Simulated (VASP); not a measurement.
# K2Se: lattice, stiffness and zone-centre modes, part 2 of 2

What lattice, stiffness and vibrations does K2Se have at one level of theory? The starting structure is a measured crystal structure from the Crystallography Open Database. All runs use LDA.

VASP 6.6.1.

So far. Step 3 (Elastic constants): The elastic tensor has C11 = 34.1, C12 = 13.8, C44 = 8.7 GPa; its Hill averages are a bulk modulus of 20.6 and a shear modulus of 9.3 GPa. Step 4 (Modes of the relaxed cell): The zone-centre modes at 34.652 Å³ an atom are T1u 133.7, T2g 127.1 cm⁻¹.

## Step 5: Modes at 0.97 of that volume

Level of this step: LDA; plane waves and PAW (Se, K_sv) (VASP).

Shape and positions were first relaxed at this volume, in a run that isn't shown.

INCAR

```
SYSTEM = K2Se
PREC = Accurate
ENCUT = 500
EDIFF = 1E-08
NELM = 100
ISMEAR = 0
SIGMA = 0.03
LREAL = .FALSE.
ALGO = Normal
GGA = CA
NBANDS = 18
LORBIT = 11
LWAVE = .FALSE.
LCHARG = .FALSE.
KPAR = 4
IBRION = 8
LEPSILON = .TRUE.
LPEAD = .TRUE.
ISIF = 2
```

POSCAR

```
K2Se
1.0
    0.0000000000      3.6942757892      3.6942757892
    3.6942757892      0.0000000000      3.6942757892
    3.6942757892      3.6942757892      0.0000000000
Se K
1 2
Direct
    0.0000000000      0.0000000000      0.0000000000
    0.7500000000      0.7500000000      0.7500000000
    0.2500000000      0.2500000000      0.2500000000
```

KPOINTS

```
Automatic mesh
0
Gamma
10 10 10
0 0 0
```

PAW data sets: Se and K_sv (LDA family, release 64).

On the command line:

```bash
mpirun -np 4 vasp_std
```

The program printed:

```text
[... set-up lines as in an earlier step ...]
 entering main loop
       N       E                     dE             d eps       ncg     rms          rms(c)
DAV:   1     0.156749013992E+03    0.15675E+03   -0.10826E+04  1692   0.113E+03
DAV:   2     0.256078678221E+01   -0.15419E+03   -0.14981E+03  1798   0.335E+02
DAV:   3    -0.106100192181E+02   -0.13171E+02   -0.13131E+02  3086   0.731E+01
DAV:   4    -0.109341222190E+02   -0.32410E+00   -0.32392E+00  2424   0.106E+01
[...]
DAV:  15    -0.989721559351E+01   -0.15543E-06   -0.92138E-07  2524   0.372E-03    0.397E-03
DAV:  16    -0.989721552439E+01    0.69115E-07   -0.20557E-07  1766   0.185E-03    0.919E-04
DAV:  17    -0.989721551841E+01    0.59815E-08   -0.71438E-08  1584   0.960E-04
   1 F= -.98972155E+01 E0= -.98972155E+01  d E =-.866488E-14
 Linear response reoptimize wavefunctions to high precision
DAV:   1    -0.989721551891E+01   -0.50227E-09   -0.51529E-09  1954   0.375E-04
DAV:   2    -0.989721551899E+01   -0.73214E-10   -0.26542E-10  1150   0.968E-05
 Linear response to external field (no local field effect), progress :
[...]
RMM:  14    -0.910866501861E-01    0.30300E-08   -0.23806E-08  9103   0.977E-05    0.571E-06
 first order change of Fermi-energy  -0.18914E-01
 force on displaced ion       1 direction 1 :  -2.888   0.000   0.000
 Born effective charge ion    1 direction 1 :  -1.848   0.000   0.000
 Linear response progress:
  Degree of freedom:   2/  2
       N       E                     dE             d eps       ncg     rms          rms(c)
RMM:   1    -0.318053398411E+00   -0.31805E+00    0.24912E-01  9095   0.450E+00
RMM:   2    -0.311336919835E+00    0.67165E-02   -0.43651E-02 11734   0.123E+00    0.857E-02
RMM:   3    -0.313130898455E+00   -0.17940E-02   -0.49178E-03 13477   0.344E-01    0.485E-02
RMM:   4    -0.313246647000E+00   -0.11575E-03   -0.31440E-04 14877   0.766E-02    0.247E-02
[...]
RMM:  13    -0.313270201521E+00    0.37132E-07   -0.17185E-07 16487   0.392E-04    0.168E-05
RMM:  14    -0.313270237446E+00   -0.35925E-07   -0.99511E-08 16049   0.337E-04    0.261E-05
RMM:  15    -0.313270243440E+00   -0.59948E-08   -0.60530E-08 15733   0.309E-04    0.292E-05
 first order change of Fermi-energy   0.38796E-05
 force on displaced ion       2 direction 1 :  -1.977  -0.000  -0.000
 Born effective charge ion    2 direction 1 :   0.924   0.000   0.000
 Born effective charges drift removed
 Linear response finished
```

The job ended after 21 min (4 MPI ranks of AMD EPYC 7R13 (Zen 3), shared host; peak memory 3.8 GiB).

Parts of OUTCAR (step 5):

```text
  Total        0.4239727      0.4239727      0.4239727      0.0000000      0.0000000     -0.0000000
  in kB        6.7364418      6.7364418      6.7364418      0.0000000      0.0000000     -0.0000000
  external PRESSURE =       6.7364418 kB  Pullay stress =       0.0000000 kB

 POSITION                                       TOTAL-FORCE (eV/Angst)
 -----------------------------------------------------------------------------------
      0.00000      0.00000      0.00000         0.000000     -0.000000      0.000000
      5.54141      5.54141      5.54141        -0.000000     -0.000000     -0.000000
      1.84714      1.84714      1.84714         0.000000      0.000000      0.000000
 -----------------------------------------------------------------------------------
    total drift:                               -0.000000     -0.000000      0.000000

 MACROSCOPIC STATIC DIELECTRIC TENSOR (including local field effects in DFT)
 ------------------------------------------------------
           3.438101    -0.000000     0.000000
           0.000000     3.438101    -0.000000
           0.000000    -0.000000     3.438101
 ------------------------------------------------------

 MACROSCOPIC STATIC DIELECTRIC TENSOR IONIC CONTRIBUTION
 ------------------------------------------------------
           2.123374    -0.000000     0.000000
          -0.000000     2.123374     0.000000
           0.000000     0.000000     2.123374
 ------------------------------------------------------

[... 1 part as in an earlier step ...]

[... 1 further part left out ...]
```

The zone-centre modes at 33.612 Å³ an atom are T1u 141.3, T2g 132.2 cm⁻¹.

## Step 6: Modes at 1.03 of that volume

Shape and positions were first relaxed at this volume, in a run that isn't shown.

INCAR is that of step 5.

POSCAR

```
K2Se
1.0
    0.0000000000      3.7689277363      3.7689277363
    3.7689277363      0.0000000000      3.7689277363
    3.7689277363      3.7689277363      0.0000000000
Se K
1 2
Direct
    0.0000000000      0.0000000000      0.0000000000
    0.7500000000      0.7500000000      0.7500000000
    0.2500000000      0.2500000000      0.2500000000
```

KPOINTS is that of step 5.

On the command line:

```bash
mpirun -np 4 vasp_std
```

The program printed:

```text
[... set-up lines as in an earlier step ...]
 entering main loop
       N       E                     dE             d eps       ncg     rms          rms(c)
DAV:   1     0.157623035345E+03    0.15762E+03   -0.10756E+04  1692   0.112E+03
DAV:   2     0.331395831719E+01   -0.15431E+03   -0.15006E+03  1814   0.330E+02
DAV:   3    -0.105501417289E+02   -0.13864E+02   -0.13818E+02  3030   0.737E+01
DAV:   4    -0.109400020582E+02   -0.38986E+00   -0.38962E+00  2448   0.116E+01
[...]
DAV:  15    -0.989877920732E+01   -0.65281E-07   -0.28174E-07  2438   0.218E-03    0.334E-03
DAV:  16    -0.989877909848E+01    0.10884E-06   -0.56961E-07  1572   0.233E-03    0.338E-04
DAV:  17    -0.989877910178E+01   -0.33037E-08   -0.29122E-08  1796   0.866E-04
   1 F= -.98987791E+01 E0= -.98987791E+01  d E =-.811054E-27
 Linear response reoptimize wavefunctions to high precision
DAV:   1    -0.989877910198E+01   -0.19986E-09   -0.19015E-09  1722   0.239E-04
DAV:   2    -0.989877910201E+01   -0.27285E-10   -0.36034E-10  1180   0.102E-04
 Linear response to external field (no local field effect), progress :
[...]
RMM:  14    -0.909785276331E-01   -0.43141E-08   -0.65044E-08  9237   0.726E-05    0.155E-06
 first order change of Fermi-energy  -0.15661E-02
 force on displaced ion       1 direction 1 :  -2.302   0.000   0.000
 Born effective charge ion    1 direction 1 :  -1.880   0.000   0.000
 Linear response progress:
  Degree of freedom:   2/  2
       N       E                     dE             d eps       ncg     rms          rms(c)
RMM:   1    -0.317916674031E+00   -0.31792E+00    0.24085E-01  9040   0.442E+00
RMM:   2    -0.311934281559E+00    0.59824E-02   -0.42704E-02 11703   0.120E+00    0.754E-02
RMM:   3    -0.313695315560E+00   -0.17610E-02   -0.46753E-03 13322   0.334E-01    0.449E-02
RMM:   4    -0.313799227566E+00   -0.10391E-03   -0.28422E-04 14887   0.729E-02    0.244E-02
[...]
RMM:  23    -0.313825239931E+00    0.11651E-07   -0.27739E-08 14308   0.174E-04    0.711E-06
RMM:  24    -0.313825225065E+00    0.14866E-07   -0.27880E-08 14694   0.174E-04    0.351E-06
RMM:  25    -0.313825216904E+00    0.81609E-08   -0.21471E-08 14443   0.173E-04    0.113E-06
 first order change of Fermi-energy  -0.12413E-01
 force on displaced ion       2 direction 1 :  -1.652  -0.000  -0.000
 Born effective charge ion    2 direction 1 :   0.940   0.000   0.000
 Born effective charges drift removed
 Linear response finished
```

Elapsed: 25 min, on 4 MPI ranks; peak memory 3.8 GiB.

Parts of OUTCAR (step 6):

```text
  Total       -0.3802997     -0.3802997     -0.3802997      0.0000000      0.0000000     -0.0000000
  in kB       -5.6905359     -5.6905359     -5.6905359      0.0000000      0.0000000     -0.0000000
  external PRESSURE =      -5.6905359 kB  Pullay stress =       0.0000000 kB

 POSITION                                       TOTAL-FORCE (eV/Angst)
 -----------------------------------------------------------------------------------
      0.00000      0.00000      0.00000        -0.000000     -0.000000      0.000000
      5.65339      5.65339      5.65339         0.000000     -0.000000      0.000000
      1.88446      1.88446      1.88446        -0.000000      0.000000     -0.000000
 -----------------------------------------------------------------------------------
    total drift:                               -0.000000     -0.000000      0.000000

 MACROSCOPIC STATIC DIELECTRIC TENSOR (including local field effects in DFT)
 ------------------------------------------------------
           3.423731     0.000000    -0.000000
          -0.000000     3.423731     0.000000
          -0.000000    -0.000000     3.423731
 ------------------------------------------------------

 MACROSCOPIC STATIC DIELECTRIC TENSOR IONIC CONTRIBUTION
 ------------------------------------------------------
           2.596660    -0.000000    -0.000000
          -0.000000     2.596660     0.000000
          -0.000000    -0.000000     2.596660
 ------------------------------------------------------

[... 1 part as in an earlier step ...]

[... 1 further part left out ...]
```

The zone-centre modes at 35.691 Å³ an atom are T1u 126.1, T2g 122.5 cm⁻¹.

## Step 7: All runs side by side

```csv
run,volume (Å³/atom),T1u,T2g,core minutes
relaxation,34.652,-,-,1.87
elastic constants,34.652,-,-,76.4
modes of the relaxed cell,34.652,133.7,127.1,92.2
modes at 0.97 of that volume,33.612,141.3,132.2,85.1
modes at 1.03 of that volume,35.691,126.1,122.5,100.0
```

Modes are in cm⁻¹, degenerate ones as one, matched by symmetry and order. A number in brackets counts the listed modes of one symmetry from the lowest. The symmetry labels come from an automatic analysis and can be wrong where levels nearly coincide. Core minutes are wall time times ranks of the run shown, on a shared host.

## Step 8: Results

```
relaxed volume                : 34.65 Å³/atom
bulk modulus from two volumes : 20.7 GPa
Hill shear modulus            : 9.27 GPa
mode T1u                      : 133.7 cm⁻¹
mode T2g                      : 127.1 cm⁻¹
Grüneisen parameter of T1u    : 1.90
Grüneisen parameter of T2g    : 1.27
```

What this shows: At the LDA level K2Se relaxes to 34.65 Å³ an atom. The bulk modulus is 20.7 GPa from the pressures at two volumes and 20.6 GPa as the Hill average of the elastic tensor, so the two routes agree. The mode Grüneisen parameters, from the cells at 0.97 and 1.03 of the volume, run from 1.27 (T2g) to 1.90 (T1u). The dielectric constants and Born charges in the logs aren't compared here; at a small gap they can be far off, and in a run without a gap they mean nothing. The frequencies are harmonic, and the splitting of polar modes by their long-range field is left out. All values are for a static lattice. Further runs on this material are not shown.

[Lines on the potential files, build, host, timing and source positions are cut from VASP's logs without a mark.]

[Logs are printed without paths, hosts, clocks, repeated set-up lines and the standing remarks that a program may print on its own settings, such as how far it seeks lower states.]

[Hosts, paths, dates, database ids (printed as entryN), source tags and the programs' standing remarks are cut or masked in the printed files.]
